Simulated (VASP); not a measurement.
Write the native input for VASP 6.6.1 that does the following.

```yaml
Task: density of states
Functional: PBEsol
Potentials_or_basis: VASP PAW PBE potentials, release 64 (Mg, Al, Cu, Se)
Cutoff: 520 eV
k_mesh: 4 × 4 × 4
Occupations: fermi-dirac, width 0.05 eV
Spin: no spin polarisation
Dipole_correction: no
k_mesh_for_the_DOS: 6 × 6 × 6
Occupations_for_the_DOS: tetrahedron
Further_INCAR_settings: ALGO = Fast; EDIFF = 1e-07
```

The system is MgAlCu3Se4.

```
Mg Al Cu Se
1.0
     5.78550    0.00000    0.00000
     0.00000    5.78550    0.00000
     0.00000    0.00000    5.78550
Mg Al Cu Se
1 1 3 4
Direct
  0.50000 0.50000 0.50000
  0.00000 0.00000 0.00000
  0.00000 0.50000 0.00000
  0.00000 0.00000 0.50000
  0.50000 0.00000 0.00000
  0.24195 0.24195 0.24195
  0.75805 0.75805 0.24195
  0.24195 0.75805 0.75805
  0.75805 0.24195 0.75805
```

The cell comes from a database or a generator and needn't be the stable form of this composition.

These files were run (other wordings do the same):

POSCAR

```
MgAlCu3Se4
1.0
    5.7855000000      0.0000000000      0.0000000000
    0.0000000000      5.7855000000      0.0000000000
    0.0000000000      0.0000000000      5.7855000000
Mg Al Cu Se
1 1 3 4
Direct
    0.5000000000      0.5000000000      0.5000000000
    0.0000000000      0.0000000000      0.0000000000
    0.0000000000      0.5000000000      0.0000000000
    0.0000000000      0.0000000000      0.5000000000
    0.5000000000      0.0000000000      0.0000000000
    0.2419500000      0.2419500000      0.2419500000
    0.7580500000      0.7580500000      0.2419500000
    0.2419500000      0.7580500000      0.7580500000
    0.7580500000      0.2419500000      0.7580500000
```

INCAR.step1

```
ALGO = Fast ; EDIFF = 1E-7
ENCUT = 520 ; GGA = PS
ISIF = 2 ; ISMEAR = -1
LASPH = T ; LCHARG = T
LMAXMIX = 4 ; LREAL = F
LWAVE = F ; NBANDS = 41
NELM = 100 ; PREC = Accurate
SIGMA = 0.05
```

KPOINTS.step1

```
k-points
0
Gamma
  4 4 4
```

INCAR.step2

```
ALGO = Fast ; EDIFF = 1E-7
ENCUT = 520 ; GGA = PS
ICHARG = 11 ; ISIF = 2
ISMEAR = -5 ; LASPH = T
LCHARG = F ; LMAXMIX = 4
LORBIT = 11 ; LREAL = F
LWAVE = F ; NEDOS = 1001
NELM = 100 ; PREC = Accurate
SIGMA = 0.05
```

KPOINTS.step2

```
k-points
0
Gamma
  6 6 6
```

Potentials or basis: VASP PAW PBE potentials, release 64 (Mg, Al, Cu, Se).

Run with:

```sh
$ cat potpaw_PBE.64/Mg/POTCAR potpaw_PBE.64/Al/POTCAR potpaw_PBE.64/Cu/POTCAR potpaw_PBE.64/Se/POTCAR > POTCAR
$ cp INCAR.step1 INCAR
$ cp KPOINTS.step1 KPOINTS
$ mpirun -np 1 vasp_std > vasp.out
$ cp INCAR.step2 INCAR
$ cp KPOINTS.step2 KPOINTS
$ mpirun -np 1 vasp_std > vasp.out
```

It gave:

```yaml
Valence_electrons_inside_the_program's_atomic_spheres: Mg 0.31; Al 0.68; Cu 9.96; Se 3.89
```

Caveat: the run has no spin polarisation.

Wall time 5 min on 1 thread of Intel(R) Xeon(R) Platinum 8488C (Sapphire Rapids), on a shared host, peak memory 0.38 GiB.
